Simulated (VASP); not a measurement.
# BaMnO3 (Pm-3m) in VASP: notebook

The runs below take BaMnO3 through relaxation of cell and atoms, with PBEsol.

All numbers are computed with VASP 6.6.1; they aren't measurements. Logs are shortened: lines on timing, memory, paths and dates and some standing lists are left out, and cuts for length are marked.

## Step 1: The cell of the first run

The structure is cubic, space group Pm-3m (No. 221). Conventional cell: a = 4.033 Å, b = 4.033 Å, c = 4.033 Å, α = 90.00°, β = 90.00°, γ = 90.00°. Ba (site symmetry m-3m) has 12 O at 2.85 Å and 8 Mn at 3.49 Å within 3.8 Å. Mn (site symmetry m-3m) has 6 O at 2.02 Å within 2.7 Å. Within 2.7 Å of O (site symmetry 4/mmm) lie 2 Mn at 2.02 Å.

## Step 2: Relaxation of cell and atoms, PBEsol, collinear spin, ferromagnetic start, target pressure 30 GPa, at which the enthalpy is minimised

Contents of INCAR:

```
SYSTEM = BaMnO3
PREC = Accurate
ENCUT = 700
EDIFF = 1E-7
ISMEAR = 0
SIGMA = 0.15
LREAL = .False.
LASPH = .True.
NELM = 200
ALGO = Normal
ISIF = 3
LWAVE = .False.
LCHARG = .False.
ISPIN = 2
MAGMOM = 0 2.8 0 0 0
LORBIT = 11
LMAXMIX = 4
GGA = PS
IBRION = 2
NSW = 80
EDIFFG = -0.01
PSTRESS = 300.0
GGA_COMPAT = .False.
NELMIN = 4
```

Contents of KPOINTS:

```
Automatic mesh
0
Gamma
  5 5 5
  0 0 0
```

Contents of POSCAR:

```
BaMnO3
1.0
    4.0333130000      0.0000000000      0.0000000000
    0.0000000000      4.0333130000      0.0000000000
    0.0000000000      0.0000000000      4.0333130000
Ba Mn O
1 1 3
Direct
    0.5000000000      0.5000000000      0.5000000000
    0.0000000000      0.0000000000      0.0000000000
    0.5000000000      0.0000000000      0.0000000000
    0.0000000000      0.5000000000      0.0000000000
    0.0000000000      0.0000000000      0.5000000000
```

Potentials or basis: VASP PAW PBE potentials, release 64 (Ba_sv, Mn_sv, O).

The run is started by

```bash
$ cat potpaw_PBE.64/Ba_sv/POTCAR potpaw_PBE.64/Mn_sv/POTCAR potpaw_PBE.64/O/POTCAR > POTCAR
$ mpirun -np 1 vasp_std > vasp.out
```

OUTCAR:

```text
SYSTEM = BaMnO3
   PREC = Accurate
   ENCUT = 700
   EDIFF = 1E-7
   ISMEAR = 0
   LREAL = .False.
   LASPH = .True.
   NELM = 200
   ISIF = 3
   ISPIN = 2
   LORBIT = 11
   GGA = PS
   IBRION = 2
   NSW = 80
   EDIFFG = -0.01
   PSTRESS = 300.0
   NELMIN = 4

 ion  position               nearest neighbor table
   1  0.500  0.500  0.500-   3 2.85   4 2.85   5 2.85   3 2.85   4 2.85   3 2.85   5 2.85   3 2.85
                             4 2.85   5 2.85   4 2.85   5 2.85   2 3.49   2 3.49   2 3.49   2 3.49
   2  0.000  0.000  0.000-   3 2.02   4 2.02   5 2.02   5 2.02   4 2.02   3 2.02   1 3.49   1 3.49
                             1 3.49   1 3.49   1 3.49   1 3.49   1 3.49   1 3.49
   3  0.500  0.000  0.000-   2 2.02   2 2.02   1 2.85   1 2.85   1 2.85   1 2.85
   4  0.000  0.500  0.000-   2 2.02   2 2.02   1 2.85   1 2.85   1 2.85   1 2.85
   5  0.000  0.000  0.500-   2 2.02   2 2.02   1 2.85   1 2.85   1 2.85   1 2.85

  LATTYP: Found a simple cubic cell.
 ALAT       =     4.0333130000

  Lattice vectors:

 A1 = (   4.0333130000,   0.0000000000,   0.0000000000)
 A2 = (   0.0000000000,   4.0333130000,   0.0000000000)
 A3 = (   0.0000000000,   0.0000000000,   4.0333130000)

Analysis of symmetry for initial positions (statically):
=====================================================================
 Subroutine PRICEL returns:
 Original cell was already a primitive cell.

 Routine SETGRP: Setting up the symmetry group for a
 simple cubic supercell.

 Subroutine GETGRP returns: Found 48 space group operations
 (whereof 48 operations were pure point group operations)
 out of a pool of 48 trial point group operations.

The static configuration has the point symmetry O_h .

Analysis of symmetry for dynamics (positions and initial velocities):
=====================================================================
 Subroutine PRICEL returns:
 Original cell was already a primitive cell.

 Routine SETGRP: Setting up the symmetry group for a
 simple cubic supercell.

 Subroutine GETGRP returns: Found 48 space group operations
 (whereof 48 operations were pure point group operations)
 out of a pool of 48 trial point group operations.

The dynamic configuration has the point symmetry O_h .

Analysis of structural, dynamic, and magnetic symmetry:
=====================================================================
 Subroutine PRICEL returns:
 Original cell was already a primitive cell.

 Routine SETGRP: Setting up the symmetry group for a
 simple cubic supercell.

 Subroutine GETGRP returns: Found 48 space group operations
 (whereof 48 operations were pure point group operations)
 out of a pool of 48 trial point group operations.

The overall configuration has the point symmetry O_h .

 Subroutine INISYM returns: Found 48 space group operations
 (whereof 48 operations are pure point group operations),
 and found     1 'primitive' translations

----------------------------------------------------------------------------------------

                                     Primitive cell

  volume of cell :      65.6124

  direct lattice vectors                    reciprocal lattice vectors
     4.033313000  0.000000000  0.000000000     0.247935134  0.000000000  0.000000000
     0.000000000  4.033313000  0.000000000     0.000000000  0.247935134  0.000000000
     0.000000000  0.000000000  4.033313000     0.000000000  0.000000000  0.247935134

  length of vectors
     4.033313000  4.033313000  4.033313000     0.247935134  0.247935134  0.247935134

  position of ions in fractional coordinates (direct lattice)
     0.500000000  0.500000000  0.500000000
     0.000000000  0.000000000  0.000000000
     0.500000000  0.000000000  0.000000000
     0.000000000  0.500000000  0.000000000
     0.000000000  0.000000000  0.500000000

  ion indices of the primitive-cell ions
   primitive index   ion index
                 1           1
                 2           2
                 3           3
                 4           4
                 5           5

----------------------------------------------------------------------------------------

 KPOINTS: Automatic mesh

Automatic generation of k-mesh.
 Grid dimensions read from file:
 generate k-points for:    5    5    5

 Generating k-lattice:

  Cartesian coordinates                     Fractional coordinates (reciprocal lattice)
     0.049587027  0.000000000  0.000000000     0.200000000  0.000000000  0.000000000
     0.000000000  0.049587027  0.000000000     0.000000000  0.200000000  0.000000000
     0.000000000  0.000000000  0.049587027     0.000000000  0.000000000  0.200000000

  Length of vectors
     0.049587027  0.049587027  0.049587027

  Shift w.r.t. Gamma in fractional coordinates (k-lattice)
     0.000000000  0.000000000  0.000000000

 Subroutine IBZKPT returns following result:
 ===========================================

 Found     10 irreducible k-points:

 Following reciprocal coordinates:
            Coordinates               Weight
  0.000000  0.000000  0.000000      1.000000
  0.200000  0.000000  0.000000      6.000000
  0.400000  0.000000  0.000000      6.000000
  0.200000  0.200000  0.000000     12.000000
  0.400000  0.200000  0.000000     24.000000
  0.400000  0.400000  0.000000     12.000000
  0.200000  0.200000  0.200000      8.000000
  0.400000  0.200000  0.200000     24.000000
  0.400000  0.400000  0.200000     24.000000
  0.400000  0.400000  0.400000      8.000000
   k-points           NKPTS =     10   k-points in BZ     NKDIM =     10   number of bands    NBANDS=     26
   number of dos      NEDOS =    301   number of ions     NIONS =      5
   total plane-waves  NPLWV =  46656
   dimension x,y,z NGX =    36 NGY =   36 NGZ =   36
   dimension x,y,z NGXF=    72 NGYF=   72 NGZF=   72
   ions per type =               1   1   3
   NGX,Y,Z   is equivalent  to a cutoff of  14.84, 14.84, 14.84 a.u.
   NGXF,Y,Z  is equivalent  to a cutoff of  29.68, 29.68, 29.68 a.u.
 SYSTEM =  BaMnO3
   PREC   = accura    normal or accurate (medium, high low for compatibility)
   ISTART =      0    job   : 0-new  1-cont  2-samecut
   ICHARG =      2    charge: 1-file 2-atom 10-const
   ISPIN  =      2    spin polarized calculation?
   LNONCOLLINEAR =      F non collinear calculations
   LSORBIT =      F    spin-orbit coupling
   LASPH  =      T    aspherical Exc in radial PAW
   ENCUT  =  700.0 eV  51.45 Ry    7.17 a.u.   8.70  8.70  8.70*2*pi/ulx,y,z
   NELM   =    200;   NELMIN=  4; NELMDL= -5     # of ELM steps
   EDIFF  = 0.1E-06   stopping-criterion for ELM
   LREAL  =      F    real-space projection
   EDIFFG = -.1E-01   stopping-criterion for IOM
   NSW    =     80    number of steps for IOM
   IBRION =      2    ionic relax: 0-MD 1-quasi-New 2-CG
   NFREE  =      1    steps in history (QN), initial steepest desc. (CG)
   ISIF   =      3    stress and relaxation
   ISYM   =      2    0-nonsym 1-usesym 2-fastsym
   POTIM  = 0.5000    time-step for ionic-motion
   TEBEG  =    0.0;   TEEND  =   0.0 temperature during run
   PSTRESS=  300.0 pullay stress
   NELECT =      43.0000    total number of electrons
   NUPDOWN=      -1.0000    fix difference up-down
   EMIN   =  10.00;   EMAX   =-10.00  energy-range for DOS
   EFERMI =   0.00;   METHOD = LEGACY
   ISMEAR =     0;   SIGMA  =   0.15  broadening in eV -4-tet -1-fermi 0-gaus
   EFERMI_NEDOS =   21; number of points for ismear=-14 and -15
   IALGO  =     38    algorithm
   IMIX   =      4    mixing-type and parameters
     AMIX     =   0.40;   BMIX     =  1.00
     AMIX_MAG =   1.60;   BMIX_MAG =  1.00
  volume/ion in A,a.u.               =      13.12        88.55
  Fermi-wavevector in a.u.,A,eV,Ry     =   1.422009  2.687208 27.512477  2.022110
  Thomas-Fermi vector in A             =   2.542758
   LORBIT       =     11    0 simple, 1 ext, 2 COOP (PROOUT), +10 PAW based schemes
   GGA     = PS    functional components
   LHFCALC =     F    Hartree Fock is set to
   AEXX    =    0.0000 exact exchange contribution
   IVDW    =     0    specifies the selected vdW correction
   LEPSILON=     F    determine dielectric tensor
   LRPA    =     F    only Hartree local field effects (RPA)
 conjugate gradient relaxation of ions
 spin polarized calculation
 Gauss-broadening in eV      SIGMA  =   0.15
  energy-cutoff  :      700.00
  volume of cell :       65.61
 maximum number of plane-waves:      2781
 NGX is ok and might be reduce to    36
   NGX = 17   NGY = 17   NGZ = 17

--------------------------------------- Ionic step        1  -------------------------------------------

 number of electron      43.0000006 magnetization       3.0120853

 Free energy of the ion-electron system (eV)
  ---------------------------------------------------
  ext. energy  EPLUGINS =         0.00000000
  ---------------------------------------------------
  free energy    TOTEN  =       -38.30743319 eV

  energy without entropy =      -38.26288930  energy(sigma->0) =      -38.28516124

------------------------ aborting loop because EDIFF is reached ----------------------------------------

  FORCE on cell =-STRESS in cart. coord.  units (eV):
  Direction    XX          YY          ZZ          XY          YZ          ZX
  --------------------------------------------------------------------------------------
  -------------------------------------------------------------------------------------
  Total       -5.6210813     -5.6210813     -5.6210813     -0.0000000      0.0000000     -0.0000000
  in kB     -137.2602146   -137.2602146   -137.2602146     -0.0000000      0.0000000     -0.0000000
  external PRESSURE =    -437.2602146 kB  Pullay stress =     300.0000000 kB
[... 28 lines left out ...]
--------------------------------------- Ionic step        2  -------------------------------------------

 number of electron      42.9999998 magnetization      -0.8648098

 E-fermi :  12.0216     XC(G=0): -14.6928

 val. band max:       11.9914579538   @ k =   0.4000   0.4000   0.0000
 cond. band min:      12.1190708062   @ k =   0.4000   0.2000   0.2000
 fundamental gap:      0.1276128524
 Fermi energy:        12.0216082698

 spin component 1

 k-point     1 :       0.0000    0.0000    0.0000
  band No.  band energies     occupation
      1     -68.3218      1.00000
      2     -37.4272      1.00000
      3     -37.4272      1.00000
      4     -37.4272      1.00000
      5     -16.4629      1.00000
      6      -8.7749      1.00000
[... 696 lines left out ...]
--------------------------------------- Ionic step        5  -------------------------------------------

 number of electron      43.0000005 magnetization       2.7748025

 Free energy of the ion-electron system (eV)
  ---------------------------------------------------
  ext. energy  EPLUGINS =         0.00000000
  ---------------------------------------------------
  free energy    TOTEN  =       -38.00780990 eV

  energy without entropy =      -37.99791329  energy(sigma->0) =      -38.00286160

 E-fermi :   6.5063     XC(G=0): -12.7116

 val. band max:        6.3805597159   @ k =   0.4000   0.0000   0.0000
 cond. band min:       6.6955445755   @ k =   0.4000   0.4000   0.4000
 fundamental gap:      0.3149848596
 Fermi energy:         6.5063159301

 spin component 1

 k-point     1 :       0.0000    0.0000    0.0000
  band No.  band energies     occupation
      1     -74.7514      1.00000
      2     -43.5905      1.00000
      3     -43.5905      1.00000
      4     -43.5904      1.00000
      5     -18.8505      1.00000
      6     -12.1653      1.00000
[... 608 lines left out ...]
  energy  without entropy=      -37.9979132939  energy(sigma->0) =      -38.00286160

  enthalpy is  TOTEN    =       -28.3205234636 eV   P V=        9.6872864396

 reached required accuracy - stopping structural energy minimisation

 total charge

# of ion       s       p       d       tot
------------------------------------------
    1        2.022   5.669   0.518   8.209
    2        2.207   6.122   4.522  12.851
    3        1.559   3.499   0.000   5.057
    4        1.559   3.499   0.000   5.057
    5        1.559   3.499   0.000   5.057
--------------------------------------------------
tot          8.906  22.287   5.040  36.232

 magnetization (x)

# of ion       s       p       d       tot
------------------------------------------
    1        0.002  -0.000   0.016   0.018
    2        0.005   0.006   2.264   2.276
    3        0.002   0.093   0.000   0.094
    4        0.002   0.093   0.000   0.094
    5        0.002   0.093   0.000   0.094
--------------------------------------------------
tot          0.012   0.284   2.281   2.577
```

It took 4.5 min on 1 thread of Intel Xeon Platinum 8488C (Sapphire Rapids), shared host; peak memory 0.28 GiB.

What came out:

```yaml
Free_energy: -38.0078 eV
Relaxed_volume: 10.35 Å³/atom
Relaxed_cell: a = 3.726 Å, b = 3.726 Å, c = 3.726 Å, α = 90.00°, β = 90.00°, γ = 90.00°
Space_group_after_relaxing_to_0.1_Å: Pm-3m (No. 221)
Energy_change_on_relaxing_the_run_minimises_the_enthalpy: +59.9 meV/atom
Ionic_steps: 5
Pressure_after_relaxing: 30.0 GPa
Net_moment: 2.77 μB per cell
Site_moments: Ba +0.02; Mn +2.28; O +0.09 μB
Valence_electrons_inside_the_program's_atomic_spheres: Ba 8.21; Mn 12.85; O 5.06
```

Step by step:
```tsv
step	energy change (eV)	largest force (eV/Å)	pressure (GPa)	volume (Å³)
1	0.0000	0.0000	-13.73	65.61
2	9.6325	0.0000	221.21	37.14
3	0.1076	0.0000	23.71	52.88
4	0.2340	0.0000	27.95	52.10
5	0.2996	0.0000	30.05	51.74
```

Final structure:
```
Ba Mn O
1.0
     3.72618    0.00000    0.00000
     0.00000    3.72618    0.00000
     0.00000    0.00000    3.72618
Ba Mn O
1 1 3
Direct
  0.50000 0.50000 0.50000
  0.00000 0.00000 0.00000
  0.50000 0.00000 0.00000
  0.00000 0.50000 0.00000
  0.00000 0.00000 0.50000
```

Levels at points of the mesh, in eV from the Fermi level:
Spin up:
```tsv
k point	band 20	band 21	band 22	band 23	band 24	band 25	band 26
(0.00, 0.00, 0.00)	-2.55	-1.00	-1.00	-1.00	-0.46	-0.46	4.36
```
Spin down:
```csv
k point,band 18,band 19,band 20,band 21,band 22,band 23
"(0.00, 0.00, 0.00)",-0.80,-0.80,-0.80,-0.24,-0.24,-0.24
```

Caveat: the cell is relaxed towards a set pressure, so the run minimises the enthalpy, not the energy; the volume moved by over 15 % at a fixed basis, so the end points are rough; the PAW data sets were made with another functional, which shifts forces and pressure a little; spin-orbit coupling is left out, which moves the levels of the heavy elements; a cell with one magnetic atom can't hold antiferromagnetic order, which such compounds often take; semilocal functionals often make such compounds metallic where correlation or magnetic order opens a gap, which also shifts bond lengths. With open d or f shells a metallic result of PBEsol can be an artefact of self-interaction; +U or a hybrid may open a gap.

[end of part 1 of 2]
